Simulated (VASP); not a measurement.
# CoO: the relaxed cell at several levels of theory, part 2 of 2

How much does the relaxed cell of CoO depend on the functional? The starting structure is a measured crystal structure from the Crystallography Open Database. The first relaxation on each setting starts from this cell expanded by 3 % in volume.

VASP 6.6.1.

Results so far: PBEsol 8.72 Å³ an atom; LDA 8.34 Å³ an atom.

### Step 4. Relaxation with PBE

Level of this step: PBE, spin-polarised from an antiferromagnetic start; plane waves and PAW (Co, O) (VASP).

PBE, the usual starting point, adds the gradient of the density. This run starts from the cell of an earlier relaxation, which isn't shown; the restart sets up the plane waves anew.

Input file INCAR:

```
SYSTEM = CoO
PREC = Accurate
ENCUT = 520
EDIFF = 1E-06
NELM = 100
ISMEAR = 0
SIGMA = 0.05
LREAL = .FALSE.
ALGO = Normal
GGA = PE
NBANDS = 23
ISPIN = 2
MAGMOM = 2 -2 0 0
LASPH = .TRUE.
LMAXMIX = 4
LORBIT = 11
LWAVE = .FALSE.
LCHARG = .FALSE.
KPAR = 8
IBRION = 2
NSW = 50
ISIF = 3
EDIFFG = -0.006
```

Input file POSCAR:

```
CoO
1.0
    0.0000000000      1.9981655429      1.9981655429
    1.9981655429      0.0000000000      1.9981655429
    4.4063407949      4.4063407949     -0.4100097091
Co O
2 2
Direct
    0.0000000000      0.0000000000      0.0000000000
    0.0000000000      0.0000000000      0.5000000000
    0.5000000000      0.5000000000      0.2500000000
    0.5000000000      0.5000000000      0.7500000000
```

Input file KPOINTS:

```
Automatic mesh
0
Gamma
14 14 14
0 0 0
```

The projector-augmented-wave data sets are Co and O (PBE family, release 64).

Run with:

```bash
$ mpirun -np 8 vasp_std
```

Output:

```text
[banner, memory and clock lines left out]
running    8 mpi-ranks, on    1 nodes
[...]
[... a notice as in an earlier step ...]

 LDA part: xc-table for (Slater+PW92), standard interpolation
 POSCAR, INCAR and KPOINTS ok, starting setup
[...]
entering main loop
       N       E                     dE             d eps       ncg     rms          rms(c)
DAV:   1     0.239383162652E+03    0.23938E+03   -0.14137E+04 26952   0.162E+03
DAV:   2    -0.669999223828E+01   -0.24608E+03   -0.22369E+03 27812   0.350E+02
DAV:   3    -0.306851552945E+02   -0.23985E+02   -0.22891E+02 31585   0.126E+02
DAV:   4    -0.312300152430E+02   -0.54486E+00   -0.54348E+00 29697   0.200E+01
[...]
DAV:  14    -0.265488937500E+02    0.24088E-04   -0.57980E-05 38925   0.115E-01    0.238E-02
DAV:  15    -0.265488932914E+02    0.45860E-06   -0.19691E-05 40677   0.418E-02    0.119E-02
DAV:  16    -0.265488927389E+02    0.55256E-06   -0.18322E-06 17357   0.282E-02
   1 F= -.26548893E+02 E0= -.26545691E+02  d E =-.265489E+02  mag=    -0.0000
[...]
N       E                     dE             d eps       ncg     rms          rms(c)
DAV:   1    -0.265495763785E+02   -0.68309E-03   -0.14601E-02 28798   0.150E+00    0.197E-01
DAV:   2    -0.265489703433E+02    0.60604E-03   -0.17236E-03 33499   0.620E-01    0.126E-01
DAV:   3    -0.265489316177E+02    0.38726E-04   -0.13949E-04 38862   0.171E-01    0.740E-02
DAV:   4    -0.265489167945E+02    0.14823E-04   -0.28194E-05 37665   0.968E-02    0.268E-02
DAV:   5    -0.265489092813E+02    0.75133E-05   -0.80063E-06 39746   0.383E-02    0.870E-03
DAV:   6    -0.265489092352E+02    0.46051E-07   -0.27845E-06 20489   0.310E-02
   2 F= -.26548909E+02 E0= -.26545705E+02  d E =-.164963E-04  mag=    -0.0000
 trial-energy change:   -0.000016  1 .order   -0.000032   -0.000104    0.000040
 step:   0.5616(harm=  0.7253)  dis= 0.00000  next Energy=   -26.548919 (dE=-0.265E-04)
 reached required accuracy - stopping structural energy minimisation
```

Elapsed: 2.9 min, on 8 MPI ranks of AMD EPYC 7R43, shared host; peak memory 3.6 GiB; 23 min of CPU time.

Parts of OUTCAR (step 4):

```text
  Total       -0.0217276     -0.0217276     -0.0217276     -0.0002217      0.0002217      0.0002217
  in kB       -0.9436595     -0.9436595     -0.9436595     -0.0096294      0.0096294      0.0096294
  external PRESSURE =      -0.9436595 kB  Pullay stress =       0.0000000 kB

 POSITION                                       TOTAL-FORCE (eV/Angst)
 -----------------------------------------------------------------------------------
      1.99904      1.99904      3.99808         0.000000     -0.000000     -0.000000
      4.20394      4.20394      3.79221        -0.000000     -0.000000      0.000000
      2.10197      2.10197      1.89611         0.000000      0.000000      0.000000
      4.30687      4.30687      1.69024         0.000000      0.000000     -0.000000
 -----------------------------------------------------------------------------------
    total drift:                               -0.000000     -0.000000     -0.000000

  FREE ENERGIE OF THE ION-ELECTRON SYSTEM (eV)
  ---------------------------------------------------
  free  energy   TOTEN  =       -26.5489092352 eV

  energy  without entropy=      -26.5425013600  energy(sigma->0) =      -26.54570530

 magnetization (x)
# of ion       s       p       d       tot
------------------------------------------
    1       -0.002  -0.012   2.387   2.373
    2        0.002   0.012  -2.387  -2.373
    3        0.000   0.000   0.000   0.000
    4        0.000   0.000   0.000   0.000
--------------------------------------------------
tot          0.000   0.000   0.000   0.000

[... 2 parts as in an earlier step ...]

[... 2 further parts left out ...]
[key lines of the parts left out:]
E-fermi :   8.4718
```

With PBE the relaxed cell holds 9.222 Å³ an atom, -4.43 % against the measured cell. That is +5.79 % from PBEsol.

### Step 5. Relaxation with PBEsol + D3(BJ)

D3 with Becke-Johnson damping keeps a finite attraction at short range. This run starts from the cell of an earlier relaxation, which isn't shown; the restart sets up the plane waves anew.

INCAR, as its differences from that of step 4:

```diff
@@ -9,3 +9,4 @@
 ALGO = Normal
-GGA = PE
+GGA = PS
+IVDW = 12
 NBANDS = 23
```

Input file POSCAR:

```
CoO
1.0
    0.0000000000      1.9281915166      1.9281915166
    1.9281915166      0.0000000000      1.9281915166
    4.3531335169      4.3531335169     -0.4967504836
Co O
2 2
Direct
    0.0000000000      0.0000000000      0.0000000000
    0.0000000000      0.0000000000      0.5000000000
    0.5000000000      0.5000000000      0.2500000000
    0.5000000000      0.5000000000      0.7500000000
```

KPOINTS is that of step 4.

Run with:

```bash
$ mpirun -np 8 vasp_std
```

Output:

```text
[banner, memory and clock lines left out]
running    8 mpi-ranks, on    1 nodes
[...]
[... a notice as in an earlier step ...]

 [... a notice as in an earlier step ...]

 LDA part: xc-table for (Slater+PW92), standard interpolation
 POSCAR, INCAR and KPOINTS ok, starting setup
[...]
entering main loop
       N       E                     dE             d eps       ncg     rms          rms(c)
DAV:   1     0.234591100149E+03    0.23459E+03   -0.14179E+04 27168   0.165E+03
DAV:   2    -0.992337236623E+01   -0.24451E+03   -0.22257E+03 27693   0.353E+02
DAV:   3    -0.325120779650E+02   -0.22589E+02   -0.21554E+02 31221   0.124E+02
DAV:   4    -0.330081516116E+02   -0.49607E+00   -0.49471E+00 30220   0.192E+01
[...]
DAV:  13    -0.285232910985E+02   -0.86945E-07   -0.20272E-04 37656   0.268E-01    0.380E-02
DAV:  14    -0.285232806303E+02    0.10468E-04   -0.28666E-05 38752   0.632E-02    0.178E-02
DAV:  15    -0.285232805359E+02    0.94442E-07   -0.97890E-06 31500   0.243E-02
   1 F= -.29357345E+02 E0= -.29354694E+02  d E =-.293573E+02  mag=    -0.0000
[...]
N       E                     dE             d eps       ncg     rms          rms(c)
DAV:   1    -0.285253694823E+02   -0.20889E-02   -0.17290E-02 29126   0.152E+00    0.197E-01
DAV:   2    -0.285248565416E+02    0.51294E-03   -0.14283E-03 34189   0.594E-01    0.126E-01
DAV:   3    -0.285248065356E+02    0.50006E-04   -0.18610E-04 37841   0.217E-01    0.815E-02
DAV:   4    -0.285247873197E+02    0.19216E-04   -0.41771E-05 37069   0.114E-01    0.260E-02
DAV:   5    -0.285247805176E+02    0.68021E-05   -0.11679E-05 39994   0.463E-02    0.101E-02
DAV:   6    -0.285247799543E+02    0.56330E-06   -0.32704E-06 24229   0.363E-02
   2 F= -.29357424E+02 E0= -.29354771E+02  d E =-.795939E-04  mag=     0.0000
 trial-energy change:   -0.000080  1 .order   -0.000075   -0.000155    0.000004
 step:   0.9776(harm=  0.9742)  dis= 0.00000  next Energy=   -29.357424 (dE=-0.796E-04)
 reached required accuracy - stopping structural energy minimisation
```

It took 2 min on 8 MPI ranks; peak memory 3.2 GiB.

Parts of OUTCAR (step 5):

```text
 Edisp (eV)   -0.83406

 Edisp (eV)   -0.83264

  Total      -0.01604    -0.01604    -0.01604     0.00950    -0.00950    -0.00950
  in kB      -0.74979    -0.74979    -0.74979     0.44412    -0.44412    -0.44412
  external pressure =       -0.75 kB  Pullay stress =        0.00 kB

 POSITION                                       TOTAL-FORCE (eV/Angst)
 -----------------------------------------------------------------------------------
      1.92850      1.92850      3.85699         0.000000      0.000000      0.000000
      2.17874      4.10723      1.67826        -0.000000      0.000000      0.000000
      2.05362      2.05362      1.80338         0.000000     -0.000000      0.000000
      4.23235      4.23235      1.55314         0.000000     -0.000000     -0.000000
 -----------------------------------------------------------------------------------
    total drift:                                0.000000     -0.000000      0.000000

  FREE ENERGIE OF THE ION-ELECTRON SYSTEM (eV)
  ---------------------------------------------------
  free  energy   TOTEN  =       -29.3574243449 eV

  energy  without entropy=      -29.3521185963  energy(sigma->0) =      -29.35477147

 magnetization (x)
# of ion       s       p       d       tot
------------------------------------------
    1       -0.004  -0.016   2.293   2.273
    2        0.004   0.016  -2.293  -2.273
    3        0.000   0.000   0.000   0.000
    4        0.000   0.000   0.000   0.000
--------------------------------------------------
tot          0.000   0.000  -0.000  -0.000

[... 2 parts as in an earlier step ...]

[... 2 further parts left out ...]
[key lines of the parts left out:]
E-fermi :   9.4234
```

With PBEsol + D3(BJ) the relaxed cell holds 8.568 Å³ an atom, -11.21 % against the measured cell. That is -1.71 % from PBEsol.

### Step 6. Relaxation with r2SCAN

r2SCAN adds the kinetic-energy density, costs more than a GGA and is run with LASPH. This run starts from the cell of an earlier relaxation, which isn't shown and was stopped at its time limit.

INCAR, as its differences from that of step 5:

```diff
@@ -9,4 +9,4 @@
 ALGO = Normal
-GGA = PS
-IVDW = 12
+METAGGA = R2SCAN
+LASPH = .TRUE.
 NBANDS = 23
@@ -14,3 +14,2 @@
 MAGMOM = 2 -2 0 0
-LASPH = .TRUE.
 LMAXMIX = 4
```

Input file POSCAR:

```
CoO
1.0
    0.0000000000      2.1169993881      2.1169993881
    2.1169993881      0.0000000000      2.1169993881
    4.2262219592      4.2262219592      0.0077768170
Co O
2 2
Direct
    0.0000000000      0.0000000000      0.0000000000
    0.0000000000      0.0000000000      0.5000000000
    0.5000000000      0.5000000000      0.2500000000
    0.5000000000      0.5000000000      0.7500000000
```

KPOINTS is that of step 5.

Run with:

```bash
$ mpirun -np 8 vasp_std
```

Output:

```text
[banner, memory and clock lines left out]
running    8 mpi-ranks, on    1 nodes
[...]
[... a notice as in an earlier step ...]

 [... a notice as in an earlier step ...]

 LDA part: xc-table for (None), standard interpolation
 POSCAR, INCAR and KPOINTS ok, starting setup
[...]
entering main loop
       N       E                     dE             d eps       ncg     rms          rms(c)
DAV:   1     0.226790188344E+03    0.22679E+03   -0.14432E+04 26872   0.164E+03
DAV:   2    -0.279094281462E+02   -0.25470E+03   -0.23181E+03 28127   0.358E+02
DAV:   3    -0.530629999308E+02   -0.25154E+02   -0.24056E+02 31424   0.132E+02
DAV:   4    -0.536600507182E+02   -0.59705E+00   -0.59510E+00 30169   0.211E+01
[...]
DAV:  17    -0.428301223995E+02    0.49028E-05   -0.18506E-06 25716   0.269E-02    0.520E-03
DAV:  18    -0.428301243944E+02   -0.19949E-05   -0.11490E-06 15887   0.163E-02    0.204E-03
DAV:  19    -0.428301247468E+02   -0.35233E-06   -0.29641E-07 14494   0.731E-03
[...]
DAV:   3    -0.428301519628E+02    0.43902E-05   -0.65689E-05 30877   0.988E-02    0.500E-02
DAV:   4    -0.428301472231E+02    0.47398E-05   -0.39431E-06 30577   0.267E-02    0.206E-02
DAV:   5    -0.428301449013E+02    0.23217E-05   -0.21604E-06 22901   0.196E-02    0.363E-03
DAV:   6    -0.428301466369E+02   -0.17356E-05   -0.31904E-07 14445   0.710E-03    0.150E-03
DAV:   7    -0.428301465662E+02    0.70761E-07   -0.93950E-08 13885   0.401E-03
   2 F= -.42830147E+02 E0= -.42830147E+02  d E =-.218194E-04  mag=     0.0000
 trial-energy change:   -0.000022  1 .order   -0.000026   -0.000073    0.000022
 step:   0.7720(harm=  0.7720)  dis= 0.00000  next Energy=   -42.830153 (dE=-0.282E-04)
[...]
N       E                     dE             d eps       ncg     rms          rms(c)
DAV:   1    -0.428301685034E+02   -0.21866E-04   -0.47851E-04 28725   0.266E-01    0.332E-02
DAV:   2    -0.428301547247E+02    0.13779E-04   -0.42817E-05 32418   0.847E-02    0.195E-02
DAV:   3    -0.428301512352E+02    0.34895E-05   -0.34505E-06 28348   0.228E-02    0.115E-02
DAV:   4    -0.428301507229E+02    0.51231E-06   -0.19060E-07 13752   0.626E-03
   3 F= -.42830151E+02 E0= -.42830151E+02  d E =-.259761E-04  mag=     0.0000
[...]
reached required accuracy - stopping structural energy minimisation
```

It took 15 min on 8 MPI ranks; peak memory 3.8 GiB; 1.9 h of CPU time.

From OUTCAR (step 6):

```text
  Total        0.0004575      0.0004575      0.0004575     -0.0100677      0.0100677      0.0100677
  in kB        0.0193894      0.0193894      0.0193894     -0.4266421      0.4266421      0.4266421
  external PRESSURE =       0.0193894 kB  Pullay stress =       0.0000000 kB

 POSITION                                       TOTAL-FORCE (eV/Angst)
 -----------------------------------------------------------------------------------
      0.00000      0.00000      0.00000        -0.000000     -0.000000     -0.000000
      2.11203      2.11203      0.00460        -0.000000     -0.000000     -0.000000
      2.11433      2.11433      2.11894         0.000000      0.000000      0.000000
      4.22636      4.22636      2.12354         0.000000      0.000000     -0.000000
 -----------------------------------------------------------------------------------
    total drift:                                0.000000     -0.000000     -0.000000

  FREE ENERGIE OF THE ION-ELECTRON SYSTEM (eV)
  ---------------------------------------------------
  free  energy   TOTEN  =       -42.8301507229 eV

  energy  without entropy=      -42.8301507229  energy(sigma->0) =      -42.83015072

 magnetization (x)
# of ion       s       p       d       tot
------------------------------------------
    1        0.008   0.004   2.571   2.584
    2       -0.008  -0.004  -2.571  -2.584
    3        0.000   0.000   0.000   0.000
    4        0.000   0.000   0.000   0.000
--------------------------------------------------
tot          0.000   0.000   0.000   0.000

[... 2 parts as in an earlier step ...]

[... 2 further parts left out ...]
[key lines of the parts left out:]
E-fermi :   8.2462
```

With r2SCAN the relaxed cell holds 9.452 Å³ an atom, -2.05 % against the measured cell. That is +8.42 % from PBEsol.

### Step 7. All runs side by side

| level | volume (Å³/atom) | against the measured cell (%) | pressure left (GPa) | core minutes |
| --- | --- | --- | --- | --- |
| PBEsol | 8.718 | -9.66 | 0.0 | 261.0 |
| LDA | 8.341 | -13.56 | -0.08 | 192.0 |
| PBE | 9.222 | -4.43 | -0.09 | 184.0 |
| PBEsol + D3(BJ) | 8.568 | -11.21 | -0.07 | 119.0 |
| r2SCAN | 9.452 | -2.05 | 0.0 | 325.0 |

Core minutes are wall time times ranks, summed over the relaxations behind a row (those for a bulk modulus apart), on shared hosts.

### Step 8. Results

| Property | Result |
| --- | --- |
| volume, PBEsol | 8.718 Å³/atom |
| volume, LDA | 8.341 Å³/atom |
| volume, PBE | 9.222 Å³/atom |
| volume, PBEsol + D3(BJ) | 8.568 Å³/atom |
| volume, r2SCAN | 9.452 Å³/atom |

**Reading.** Across 5 levels the volume of CoO spans 13.3 %, from 8.34 Å³ an atom (LDA) to 9.45 Å³ (r2SCAN). The runs end in cells of another symmetry than the measured one, so their volumes aren't ranked against it. Adding D3(BJ) to PBEsol changes the volume by -1.7 %. The largest site moment differs between levels, from 2.13 to 2.58 μB, which bears on the volume too. The relaxed cells differ in symmetry from the start or from each other, so their lengths aren't compared. Further runs on this material are not shown.

[Lines on the potential files, build, host, timing and source positions are cut from VASP's logs without a mark.]

[Logs are printed without paths, hosts, clocks, repeated set-up lines and the standing remarks that a program may print on its own settings, such as how far it seeks lower states.]

[Hosts, paths, dates, database ids (printed as entryN), source tags and the programs' standing remarks are cut or masked in the printed files.]
